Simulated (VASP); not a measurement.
## TiOs: relaxation of cell and atoms with PBE

Crystal: TiOs.

```xyz
2
Lattice="3.0800 0.0000 0.0000 0.0000 3.0800 0.0000 0.0000 0.0000 3.0800" Properties=species:S:1:pos:R:3 pbc="T T T"
Os    0.0000    0.0000    0.0000
Ti    1.5400    1.5400    1.5400
```

```
Program                : VASP 6.6.1
Task                   : relaxation of cell and atoms
Functional             : PBE
Potentials or basis    : VASP PAW PBE potentials, release 64 (Os_sv_GW, Ti_sv_GW)
Cutoff                 : 600 eV
k mesh                 : 9 × 9 × 9
Occupations            : fermi-dirac, width 0.05 eV
Spin                   : no spin polarisation
Further INCAR settings : ALGO = Fast; EDIFF = 1e-06; IBRION = 2; EDIFFG = -0.02; NSW = 60; ISIF = 3
```

```json
{
 "Relaxed volume": "14.75 Å³/atom",
 "Relaxed cell": "a = 3.090 Å, b = 3.090 Å, c = 3.090 Å, α = 90.00°, β = 90.00°, γ = 90.00°",
 "Space group after relaxing (to 0.05 Å)": "Pm-3m (No. 221)",
 "Energy gained by relaxing": "1.1 meV/atom",
 "Ionic steps": "3",
 "Pressure after relaxing": "0.2 GPa",
 "Band gap on the k mesh": "none (metal or under the smearing width)"
}
```

The path:
| step | energy change (eV) | largest force (eV/Å) | pressure (GPa) | volume (Å³) |
| --- | --- | --- | --- | --- |
| 1 | 0.0000 | 0.0000 | 2.51 | 29.22 |
| 2 | 0.0105 | 0.0000 | -5.70 | 30.20 |
| 3 | -0.0021 | 0.0000 | 0.20 | 29.50 |

Final structure:
```xyz
2
Lattice="3.0900 0.0000 0.0000 0.0000 3.0900 0.0000 0.0000 0.0000 3.0900" Properties=species:S:1:pos:R:3 pbc="T T T"
Os    0.0000    0.0000    0.0000
Ti    1.5450    1.5450    1.5450
```

Levels at points of the mesh, in eV from the Fermi level:
```
           k point  band 11  band 12  band 13  band 14  band 15  band 16  band 17  band 18
(0.00, 0.00, 0.00)    -5.15    -1.27    -1.27    -1.27     1.89     1.89     3.66     3.66
```

It took 4.7 min on 1 thread of AMD EPYC 7R13 Processor (Zen 3) (shared host), peak memory 0.16 GiB.

The run has no spin-orbit coupling, so splittings on Os are missing. PBE usually gives volumes a little too large and moduli too small.
